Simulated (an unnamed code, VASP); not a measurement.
# Cross-check of Al36N37 (start site: N_i (6-fold void)) between VASP and the unnamed code

One calculation is typed for both programs; each brings its own data sets. How far apart do they land? Of the first pair: The structure shown is the start of the unnamed-code relaxation below; VASP solves that cell, so the two are compared at the walk's first step.

Method: plane waves, with VASP 6.6.1 beside it; PBEsol, in the unnamed code.

## Step 1: Set-up

The cell holds 73 atoms: 36 Al and 37 N. Cell: a = 9.345 Å, b = 9.345 Å, c = 9.978 Å, α = 90.0°, β = 90.0°, γ = 120.0°. It derives from AlN (AlN (P6_3mc)). Nearest the centre at fractional (0.768, 0.717, 0.095): N73 at 0.82 Å, Al33 at 1.63 Å, Al36 at 1.65 Å, Al32 at 1.65 Å, N71 at 1.97 Å, N70 at 2.13 Å, N66 at 2.13 Å, Al17 at 2.57 Å. The cell carries charge −2.

Structure file:

```xyz
73
Lattice="9.3450 0.0000 0.0000 -4.6725 8.0930 0.0000 0.0000 0.0000 9.9778" Properties=species:S:1:pos:R:3 pbc="T T T"
Al    1.5600    0.9105    2.4526
Al    0.0193    1.7997    5.0492
Al    1.5835    0.8969    7.4770
Al    0.0008    1.8100    0.0007
Al   -0.0973    3.5351    2.5777
Al   -1.5441    4.5077    5.0485
Al    0.0424    3.6181    7.5224
Al   -1.5442    4.4868    0.0023
Al   -1.5455    6.2852    2.4530
Al   -3.1156    7.1912    4.9201
Al   -1.5444    6.3132    7.4773
Al   -3.1077    7.1955    9.9569
Al    4.6984    0.9125    2.4529
Al    3.1282    1.8192    4.9197
Al    4.6738    0.8979    7.4778
Al    3.1284    1.8100    9.9573
Al    3.1291    3.7697    2.3591
Al    1.5654    4.4995    4.9041
Al    3.1292    3.5961    7.4247
Al    1.6981    4.5748    0.1304
Al    1.7082    6.2194    2.3633
Al    0.0234    7.1932    4.9229
Al    1.5661    6.3017    7.4257
Al    0.0175    7.1960    9.9574
Al    7.8022    1.0328    2.5777
Al    6.2378    1.8005    5.0489
Al    7.8011    0.8708    7.5225
Al    6.2553    1.8111    0.0022
Al    6.3569    3.5369    2.5785
Al    4.6902    4.4989    4.9049
Al    6.2163    3.6178    7.5216
Al    4.5615    4.5735    0.1270
Al    4.5407    6.2157    2.3592
Al    3.1265    7.2043    4.9034
Al    4.6901    6.3019    7.4243
Al    3.1274    7.0516    0.1304
N     1.5559    0.9129    4.3682
N     0.0042    1.8078    1.9048
N     1.5716    0.9037    9.3747
N     0.0224    1.7980    6.9348
N    -0.0373    3.5741    4.4745
N    -1.5402    4.4858    1.9055
N     0.0411    3.6214    9.4046
N    -1.5404    4.5067    6.9342
N    -1.5478    6.2866    4.3690
N    -3.1208    7.1843    1.8796
N    -1.5478    6.3046    9.3749
N    -3.0836    7.2061    6.8245
N     4.6958    0.9138    4.3689
N     3.1316    1.8271    1.8799
N     4.6801    0.9038    9.3752
N     3.1312    1.7842    6.8247
N     3.1260    3.6111    4.3483
N     1.3366    4.3688    2.0740
N     3.1256    3.5213    9.2682
N     1.5708    4.4974    6.8248
N     1.5693    6.2998    4.3538
N     0.0332    7.1870    1.8793
N     1.4991    6.3398    9.2719
N     0.0001    7.2066    6.8277
N     7.7994    0.9620    4.4748
N     6.2580    1.8085    1.9054
N     7.7969    0.8698    9.4048
N     6.2403    1.7981    6.9348
N     6.2883    3.5762    4.4747
N     4.9232    4.3651    2.0648
N     6.2115    3.6208    9.4037
N     4.6928    4.4973    6.8241
N     4.6768    6.2976    4.3487
N     3.1240    7.4667    2.0759
N     4.7530    6.3431    9.2676
N     3.1304    7.2006    6.8248
N     3.1330    5.3983    1.0947
```

## Step 2: unnamed code: relaxation, PBEsol

The unnamed code runs on its PAW soft_1 files.

The two programs are compared at the cell with which this relaxation starts, whose forces are those of its first step.

File input.yaml:

```yaml
crystal:
  lattice:
    - [9.3449670082, 8.62e-08, 0.0]
    - [-4.6724835787, 8.0929787835, 0.0]
    - [0.0, 0.0, 9.9778324024]
  atoms:
    - { symbol: Al, position: [0.2231892229, 0.112500268, 0.2457998734] }
    - { symbol: Al, position: [0.1132525802, 0.2223810361, 0.5060430054] }
    - { symbol: "N", position: [0.2228921293, 0.1127986453, 0.4377898108] }
    - { symbol: "N", position: [0.1121349121, 0.2233776496, 0.190905259] }
    - { symbol: Al, position: [0.2248636467, 0.1108256046, 0.7493640849] }
    - { symbol: Al, position: [0.1119157066, 0.2236540201, 1.0000729034] }
    - { symbol: "N", position: [0.2240122698, 0.1116700039, 0.9395511076] }
    - { symbol: "N", position: [0.1134865156, 0.2221700249, 0.695021741] }
    - { symbol: Al, position: [0.2079892222, 0.4368053738, 0.2583438793] }
    - { symbol: Al, position: [0.113262142, 0.5569882556, 0.5059673668] }
    - { symbol: "N", position: [0.216822433, 0.4416246233, 0.4484415263] }
    - { symbol: "N", position: [0.1123218884, 0.5542772087, 0.1909782138] }
    - { symbol: Al, position: [0.228076744, 0.4470723004, 0.7539112299] }
    - { symbol: Al, position: [0.111954083, 0.5544033133, 1.0002272438] }
    - { symbol: "N", position: [0.2281383478, 0.447475153, 0.9425516746] }
    - { symbol: "N", position: [0.113593947, 0.5568629628, 0.6949584026] }
    - { symbol: Al, position: [0.2229263073, 0.7766232422, 0.245845166] }
    - { symbol: Al, position: [0.110888426, 0.8885728752, 0.4931074435] }
    - { symbol: "N", position: [0.2227719194, 0.7768000751, 0.4378673355] }
    - { symbol: "N", position: [0.1099118756, 0.8877246198, 0.1883796136] }
    - { symbol: Al, position: [0.2247791341, 0.7800888805, 0.7493923929] }
    - { symbol: Al, position: [0.1119960454, 0.8891054319, 0.9978974248] }
    - { symbol: "N", position: [0.2238853215, 0.7790222492, 0.9395719146] }
    - { symbol: "N", position: [0.1152268408, 0.8904077468, 0.6839643999] }
    - { symbol: Al, position: [0.5591463083, 0.1127470705, 0.2458314519] }
    - { symbol: Al, position: [0.4471348107, 0.2247860523, 0.4930634326] }
    - { symbol: "N", position: [0.55894742, 0.1129142013, 0.4378576343] }
    - { symbol: "N", position: [0.4479943793, 0.2257661122, 0.188409014] }
    - { symbol: Al, position: [0.5556168371, 0.1109514663, 0.7494381284] }
    - { symbol: Al, position: [0.4465975033, 0.2236564948, 0.9979403958] }
    - { symbol: "N", position: [0.556651388, 0.1116831898, 0.9396040086] }
    - { symbol: "N", position: [0.4452996987, 0.2204635135, 0.6839830154] }
    - { symbol: Al, position: [0.5677421625, 0.465800767, 0.2364322656] }
    - { symbol: Al, position: [0.4455011533, 0.5559723253, 0.4914990657] }
    - { symbol: "N", position: [0.5576126451, 0.4461957027, 0.4357947629] }
    - { symbol: "N", position: [0.4129365318, 0.5398205281, 0.2078578537] }
    - { symbol: Al, position: [0.5570333647, 0.444351156, 0.7441205264] }
    - { symbol: Al, position: [0.4643521946, 0.5652817609, 1.0130727749] }
    - { symbol: "N", position: [0.5520198819, 0.4351105931, 0.9288793461] }
    - { symbol: "N", position: [0.4459486575, 0.5557188726, 0.6839925355] }
    - { symbol: Al, position: [0.5670403335, 0.7684889368, 0.2368587158] }
    - { symbol: Al, position: [0.4469085022, 0.8888179869, 0.4933826096] }
    - { symbol: "N", position: [0.5571489137, 0.7784278701, 0.4363491171] }
    - { symbol: "N", position: [0.447581635, 0.8880489513, 0.1883463431] }
    - { symbol: Al, position: [0.5569202128, 0.7786634336, 0.7442191542] }
    - { symbol: Al, position: [0.4464538898, 0.8891631892, 0.9979488717] }
    - { symbol: "N", position: [0.5521063905, 0.7833670448, 0.9292507672] }
    - { symbol: "N", position: [0.4452511021, 0.8904749677, 0.6842890326] }
    - { symbol: Al, position: [0.8987255176, 0.1276218656, 0.2583450321] }
    - { symbol: Al, position: [0.7787447049, 0.22247301, 0.5060162318] }
    - { symbol: "N", position: [0.8940403032, 0.1188644756, 0.4484726086] }
    - { symbol: "N", position: [0.7814030381, 0.2234666621, 0.1909609091] }
    - { symbol: Al, position: [0.8885893394, 0.1075973591, 0.7539196679] }
    - { symbol: Al, position: [0.7812625665, 0.223782659, 1.0002216469] }
    - { symbol: "N", position: [0.8880728955, 0.1074701109, 0.9425733724] }
    - { symbol: "N", position: [0.7788590582, 0.2221825704, 0.6950170132] }
    - { symbol: Al, position: [0.8987611303, 0.4370354892, 0.2584213135] }
    - { symbol: Al, position: [0.7798546092, 0.5559070275, 0.4915794103] }
    - { symbol: "N", position: [0.8938506939, 0.4418912848, 0.4484639885] }
    - { symbol: "N", position: [0.7965077792, 0.5393677116, 0.2069395475] }
    - { symbol: Al, position: [0.888721973, 0.4470272902, 0.7538295192] }
    - { symbol: Al, position: [0.7706824323, 0.5651181206, 1.0127294802] }
    - { symbol: "N", position: [0.8883923978, 0.4474017769, 0.9424555556] }
    - { symbol: "N", position: [0.7800308992, 0.5557055492, 0.6839240846] }
    - { symbol: Al, position: [0.8699160178, 0.7680307726, 0.2364432055] }
    - { symbol: Al, position: [0.7796623253, 0.8901889406, 0.4914289545] }
    - { symbol: "N", position: [0.8895425185, 0.7781504055, 0.4358397965] }
    - { symbol: "N", position: [0.7955972196, 0.9226094312, 0.2080514331] }
    - { symbol: Al, position: [0.8912220848, 0.7786831149, 0.7440776783] }
    - { symbol: Al, position: [0.7703205711, 0.8713246808, 1.0130691482] }
    - { symbol: "N", position: [0.9005104081, 0.7837812701, 0.9288208945] }
    - { symbol: "N", position: [0.7798513893, 0.8897291656, 0.6839966288] }
    - { symbol: "N", position: [0.6687791005, 0.6670381341, 0.1097097427] }
total_charge: -2
basis:
  ecutwfc: 420
  xc_grid: 2
hamiltonian:
  xc: pbesol
  pseudopotentials: { kind: paw, paw: { folder: soft_1 }, xc_functional: pbe }
kpoints:
  mp_grid: { grid: [1, 1, 1], shift: [0.25, 0.25, 0.25] }
magnetization:
  spin_polarized: true
  initial_magnetization: 1
  spin_locking: { lock_magnetization: hard }
scf:
  occupations: { method: fixed }
  max_iter: 100
output:
  forces: true
  eigenvalues: unsolved
  write_density: true
  write_potential: true
  volumetric_format: npy
relax:
  f_tol: 0.02
  max_steps: 70
```

Started as:

```bash
dft run input.yaml --threads 4 --pin off --max-ram 16015MiB --backend cpu --events-out ev --progress --plain --runs-dir out
```

Numbers of over 12 decimals in the logs are rounded to 6 here.

Output:

```text
settings of this run that can trade accuracy for cost: output.eigenvalues: unsolved. Do not mix this run's numbers with those of runs without the same settings; the input reference describes each key
The last accepted step is kept in <dir> (removed where the run ends without a failure and the disk answers)
Engine: dft, x86_64-unknown-linux-gnu
Pseudopotentials: kind: paw
Pseudopotential: Al, paw, valence charge 3, recommended cutoff 420 eV (normal), soft_1/Al.paw
Pseudopotential: N, paw, valence charge 5, recommended cutoff 420 eV (normal), soft_1/N.paw
Functional definition: PBEsol
  exchange = pbesol_x
  correlation = pbesol_c
Crystal: 73 atoms, lattice volume = 754.610 Å³
Basis set: ecut = 420 eV, 14781 PW (Γ), exchange–correlation on 128×128×144 points (8 copies of the dense FFT grid, shifted against one another)
Bands: 221, of which v1, the nominal top of the filled ones, is band 148 counted from 1 (147 counted from 0)
Symmetry: 1 space group operations
Space group: P1 (ITA 1), of the structure as read, at distance tolerance 9.1e-5 Å
Magnetic group: BNS 1.1 (UNI 1), of the structure as read, at distance tolerance 9.1e-5 Å
k-points: 1
Non-local potential: Al, projectors of the file, l = 0: 2, l = 1: 2, l = 2: 1
Non-local potential: N, projectors of the file, l = 0: 2, l = 1: 2, l = 2: 1
PAW form: soft (Blöchl's): semilocal exchange-correlation on the pseudo side does not see the compensation charge
PAW frozen core: Al, regenerated for the run's functional, and the local potential with it (the file was generated under x = pbe(κ = 0.804, μ = 0.219515), c = pbe(β = 0.066725))
PAW frozen core: N, regenerated for the run's functional, and the local potential with it (the file was generated under x = pbe(κ = 0.804, μ = 0.219515), c = pbe(β = 0.066725))
PAW one-centre angular grid: Al, 110 points (default); XC on 64 Gauss nodes
PAW one-centre angular grid: N, 110 points (default); XC on 64 Gauss nodes
Initial density: superposition of atomic densities (chi_scale 0.1, normalization cell, long waves kept (reshape's long-wave potential 0.06 eV rms))
Starting moments: Σ|m| = 1 μB on 73 of 73 sites
Initial wavefunctions: pseudopotential atomic-orbital guess
Functional: x = pbesol(κ = 0.804, μ = 0.123457), c = pbesol(β = 0.046)
SCF iter   1: F=—  HF=-33011.646291 eV  |F-HF|=—  |Δ(HF+E_count)|=         —  Δρ=6.21e-2 (↑6.21e-2 ↓6.08e-2)  dr2=1.39e2  dr2_m=1.82e-1  M=1.000 μB ∫|m|=1.011 μB  β_m=0.30  ethr=3.10e-3  ⟨swp⟩=4.0  Hψ=1376  notcnv=0  defer=136
preconditioner: auto → Resta (q_TF=auto, 2.333 Å⁻¹)  ε∞=3.7  [insulator: Δε(μ)=0.095 eV  Ē_g=14.107 eV  n_scr=162 (ndim 8)  ℏωp=23.2 eV  f_vac=0.000  ε∞_Penn≈3.7]
spin=Collinear: Resta preconditioning applied to the charge; magnetization (m = ρ↑ − ρ↓) channel mixes plain (no charge-response kernel on spin).
SCF iter   2: F=—  HF=-32979.141501 eV  |F-HF|=—  |Δ(HF+E_count)|=    3.25e1  Δρ=3.11e-2 (↑3.11e-2 ↓3.04e-2)  dr2=3.41e1  dr2_m=9.23e-2  M=1.000 μB ∫|m|=1.015 μB  β_m=0.43  ethr=3.10e-3  ⟨swp⟩=3.0  Hψ=766  notcnv=0  defer=139
SCF iter   3: F=—  HF=-32969.093567 eV  |F-HF|=—  |Δ(HF+E_count)|=    1.00e1  Δρ=1.31e-2 (↑1.29e-2 ↓1.31e-2)  dr2=2.82e0  dr2_m=2.08e-2  M=1.000 μB ∫|m|=1.054 μB  β_m=0.69  ethr=3.10e-3  ⟨swp⟩=2.5  Hψ=615  notcnv=0  defer=142
SCF iter   4: F=—  HF=-32968.461463 eV  |F-HF|=—  |Δ(HF+E_count)|=   6.32e-1  Δρ=4.56e-3 (↑2.17e-3 ↓4.56e-3)  dr2=3.10e-1  dr2_m=2.20e-2  M=1.000 μB ∫|m|=1.084 μB  β_m=0.56  ethr=9.54e-4  ⟨swp⟩=2.0  Hψ=580  notcnv=0  defer=140
SCF iter   5: F=—  HF=-32968.425885 eV  |F-HF|=—  |Δ(HF+E_count)|=   3.56e-2  Δρ=1.33e-3 (↑8.35e-4 ↓1.33e-3)  dr2=2.60e-2  dr2_m=1.65e-3  M=1.000 μB ∫|m|=1.083 μB  β_m=0.59  ethr=1.05e-4  ⟨swp⟩=2.5  Hψ=610  notcnv=0  defer=143
SCF iter   6: F=—  HF=-32968.429052 eV  |F-HF|=—  |Δ(HF+E_count)|=   3.17e-3  Δρ=5.91e-4 (↑3.72e-4 ↓5.91e-4)  dr2=4.75e-3  dr2_m=3.26e-4  M=1.000 μB ∫|m|=1.087 μB  β_m=0.65  ethr=8.82e-6  ⟨swp⟩=2.0  Hψ=576  notcnv=0  defer=143
SCF iter   7: F=—  HF=-32968.430993 eV  |F-HF|=—  |Δ(HF+E_count)|=   1.94e-3  Δρ=4.97e-4 (↑2.03e-4 ↓4.97e-4)  dr2=2.87e-3  dr2_m=3.09e-4  M=1.000 μB ∫|m|=1.090 μB  β_m=0.59  ethr=1.61e-6  ⟨swp⟩=2.0  Hψ=608  notcnv=0  defer=143
SCF iter   8: F=—  HF=-32968.431033 eV  |F-HF|=—  |Δ(HF+E_count)|=   3.92e-5  Δρ=1.78e-4 (↑9.35e-5 ↓1.78e-4)  dr2=4.77e-4  dr2_m=3.35e-5  M=1.000 μB ∫|m|=1.091 μB  β_m=0.51  ethr=9.72e-7  ⟨swp⟩=2.0  Hψ=570  notcnv=0  defer=143
SCF iter   9: F=—  HF=-32968.431014 eV  |F-HF|=—  |Δ(HF+E_count)|=   1.89e-5  Δρ=3.80e-5 (↑3.04e-5 ↓3.80e-5)  dr2=2.93e-5  dr2_m=1.20e-6  M=1.000 μB ∫|m|=1.092 μB  β_m=0.70  ethr=1.62e-7  ⟨swp⟩=2.0  Hψ=605  notcnv=0  defer=143
SCF iter  10: F=-32968.431014 eV  HF=-32968.431020 eV  |F-HF|=5.55e-6  |Δ(HF+E_count)|=   6.01e-6  Δρ=1.64e-5 (↑1.53e-5 ↓1.64e-5)  dr2=7.88e-6  dr2_m=4.49e-8  M=1.000 μB ∫|m|=1.092 μB  ethr=3.39e-9  ⟨swp⟩=8.0  Hψ=2366  notcnv=0
[...]
k-point 0 ↓: bands = [... 144 lower, 7.0281, 8.5300, 8.5861, 9.7789, 12.0569, 12.2305, 12.2810, 12.4657, ... 69 higher]
--- Relaxed structure (10 steps of the walk, 9 accepted, 0 SCFs on fresh bases) ---
  F+E_penalty+E_count = -32969.14310307 eV   max|allowed force component| = 7.709e-3 eV/Å
  atoms:
    - { symbol: Al, position: [0.222524, 0.113168, 0.246285] }
    - { symbol: Al, position: [0.112800, 0.222868, 0.504183] }
    - { symbol: N, position: [0.222599, 0.113099, 0.437731] }
    - { symbol: N, position: [0.111568, 0.224046, 0.190904] }
    - { symbol: Al, position: [0.224888, 0.110833, 0.748731] }
    - { symbol: Al, position: [0.112623, 0.222981, 0.999451] }
    - { symbol: N, position: [0.224500, 0.111142, 0.939161] }
    - { symbol: N, position: [0.113554, 0.222158, 0.693495] }
    - { symbol: Al, position: [0.210465, 0.440080, 0.256128] }
    - { symbol: Al, position: [0.113130, 0.557395, 0.504327] }
    - { symbol: N, position: [0.218383, 0.443025, 0.446182] }
    - { symbol: N, position: [0.111767, 0.555732, 0.190423] }
    - { symbol: Al, position: [0.227466, 0.446127, 0.753124] }
    - { symbol: Al, position: [0.113720, 0.554301, 0.999696] }
    - { symbol: N, position: [0.229123, 0.446576, 0.942139] }
    - { symbol: N, position: [0.114149, 0.556499, 0.693471] }
    - { symbol: Al, position: [0.220162, 0.777827, 0.246893] }
    - { symbol: Al, position: [0.110497, 0.889313, 0.493757] }
    - { symbol: N, position: [0.222226, 0.777782, 0.438605] }
    - { symbol: N, position: [0.107480, 0.888715, 0.188379] }
    - { symbol: Al, position: [0.224594, 0.779373, 0.749590] }
    - { symbol: Al, position: [0.113265, 0.888870, 0.997662] }
    - { symbol: N, position: [0.225286, 0.778383, 0.939941] }
    - { symbol: N, position: [0.115310, 0.890126, 0.684296] }
    - { symbol: Al, position: [0.557875, 0.115519, 0.246874] }
    - { symbol: Al, position: [0.446389, 0.225214, 0.493725] }
    - { symbol: N, position: [0.557918, 0.113456, 0.438591] }
    - { symbol: N, position: [0.446983, 0.228210, 0.188374] }
    - { symbol: Al, position: [0.556324, 0.111095, 0.749606] }
    - { symbol: Al, position: [0.446773, 0.222361, 0.997667] }
    - { symbol: N, position: [0.557291, 0.110355, 0.939953] }
    - { symbol: N, position: [0.445601, 0.220367, 0.684285] }
    - { symbol: Al, position: [0.564102, 0.463947, 0.239046] }
    - { symbol: Al, position: [0.445126, 0.556928, 0.494759] }
    - { symbol: N, position: [0.557040, 0.447762, 0.435461] }
    - { symbol: N, position: [0.417242, 0.550132, 0.202306] }
    - { symbol: Al, position: [0.557071, 0.443494, 0.743900] }
    - { symbol: Al, position: [0.462055, 0.559849, 1.011264] }
    - { symbol: N, position: [0.553761, 0.434907, 0.929051] }
    - { symbol: N, position: [0.446607, 0.555997, 0.686097] }
    - { symbol: Al, position: [0.558823, 0.776825, 0.245804] }
    - { symbol: Al, position: [0.445447, 0.890244, 0.496866] }
    - { symbol: N, position: [0.555787, 0.779840, 0.439330] }
    - { symbol: N, position: [0.444164, 0.891497, 0.190033] }
    - { symbol: Al, position: [0.557979, 0.777701, 0.748405] }
    - { symbol: Al, position: [0.447246, 0.888400, 0.999699] }
    - { symbol: N, position: [0.556004, 0.779596, 0.936865] }
    - { symbol: N, position: [0.446286, 0.889385, 0.687977] }
[...]
- { symbol: Al, position: [0.898434, 0.437338, 0.256167] }
    - { symbol: Al, position: [0.779285, 0.556431, 0.492851] }
[...]
- { symbol: N, position: [0.795783, 0.540067, 0.200873] }
    - { symbol: Al, position: [0.889935, 0.445778, 0.751147] }
    - { symbol: Al, position: [0.775998, 0.559627, 1.003079] }
    - { symbol: N, position: [0.890529, 0.445157, 0.939961] }
    - { symbol: N, position: [0.780342, 0.555378, 0.684331] }
    - { symbol: Al, position: [0.871787, 0.771644, 0.239114] }
    - { symbol: Al, position: [0.778735, 0.890562, 0.494741] }
    - { symbol: N, position: [0.887962, 0.778684, 0.435495] }
    - { symbol: N, position: [0.785528, 0.918383, 0.202387] }
    - { symbol: Al, position: [0.892173, 0.778643, 0.743904] }
    - { symbol: Al, position: [0.775742, 0.873531, 1.011325] }
    - { symbol: N, position: [0.900695, 0.781850, 0.929065] }
    - { symbol: N, position: [0.779680, 0.889107, 0.686087] }
    - { symbol: N, position: [0.679318, 0.656261, 0.117515] }
settings of this run that can trade accuracy for cost: output.eigenvalues: unsolved. Do not mix this run's numbers with those of runs without the same settings; the input reference describes each key
```

Run time: 50 s. Hardware: 4 threads of AMD EPYC 9R45 (Zen 5), shared host; peak memory 1.8 GiB.

(Part 1 of 2 ends here.)

[Lines on the potential files, build, host, timing and source positions are cut from VASP's logs without a mark.]

[Logs are printed without paths, hosts, clocks, repeated set-up lines and the standing remarks that a program may print on its own settings, such as how far it seeks lower states.]

[Hosts, paths, dates, database ids (printed as entryN), source tags and the programs' standing remarks are cut or masked in the printed files.]

[VASP runs that did not converge can be left out without a line of their own.]
